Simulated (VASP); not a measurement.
A run of VASP 6.6.1:

Contents of INCAR:

```
ALGO = Fast
EDIFF = 1E-6
EDIFFG = -0.01
ENCUT = 600
GGA = RE
IBRION = 2
ISIF = 3
ISMEAR = -1
ISPIN = 2
LASPH = T
LCHARG = F
LMAXMIX = 4
LORBIT = 11
LREAL = F
LWAVE = F
MAGMOM = 3 0 0 0 0
NELM = 150
NSW = 60
PREC = Accurate
SIGMA = 0.05
```

The input KPOINTS:

```
k-points
0
Gamma
  6 6 4
```

Contents of POSCAR:

```
Li2FeS2
1.0
    3.8055859341      0.0000000000      0.0000000000
   -1.9027929670      3.2957340952      0.0000000000
    0.0000000000      0.0000000000      6.0849220000
Fe S Li
1 2 2
Direct
    0.0000000000      0.0000000000      0.0000000000
    0.6666666667      0.3333333333      0.2240730000
    0.3333333333      0.6666666667      0.7759270000
    0.6666666667      0.3333333333      0.6408380000
    0.3333333333      0.6666666667      0.3591620000
```

Potentials or basis: VASP PAW PBE potentials, release 64 (Fe, S, Li_sv).

Command:

```bash
$ cat potpaw_PBE.64/Fe/POTCAR potpaw_PBE.64/S/POTCAR potpaw_PBE.64/Li_sv/POTCAR > POTCAR
$ mpirun -np 1 vasp_std > vasp.out
```

Hardware: 1 thread of Intel(R) Xeon(R) Platinum 8488C (Sapphire Rapids) (shared host).

Question: How long does it take, and how much memory?

Answer: It took 8.2 min on 1 thread of Intel(R) Xeon(R) Platinum 8488C (Sapphire Rapids) (shared host), peak memory 0.29 GiB. Counts: scf iterations 84, k points 24, ion steps 6.
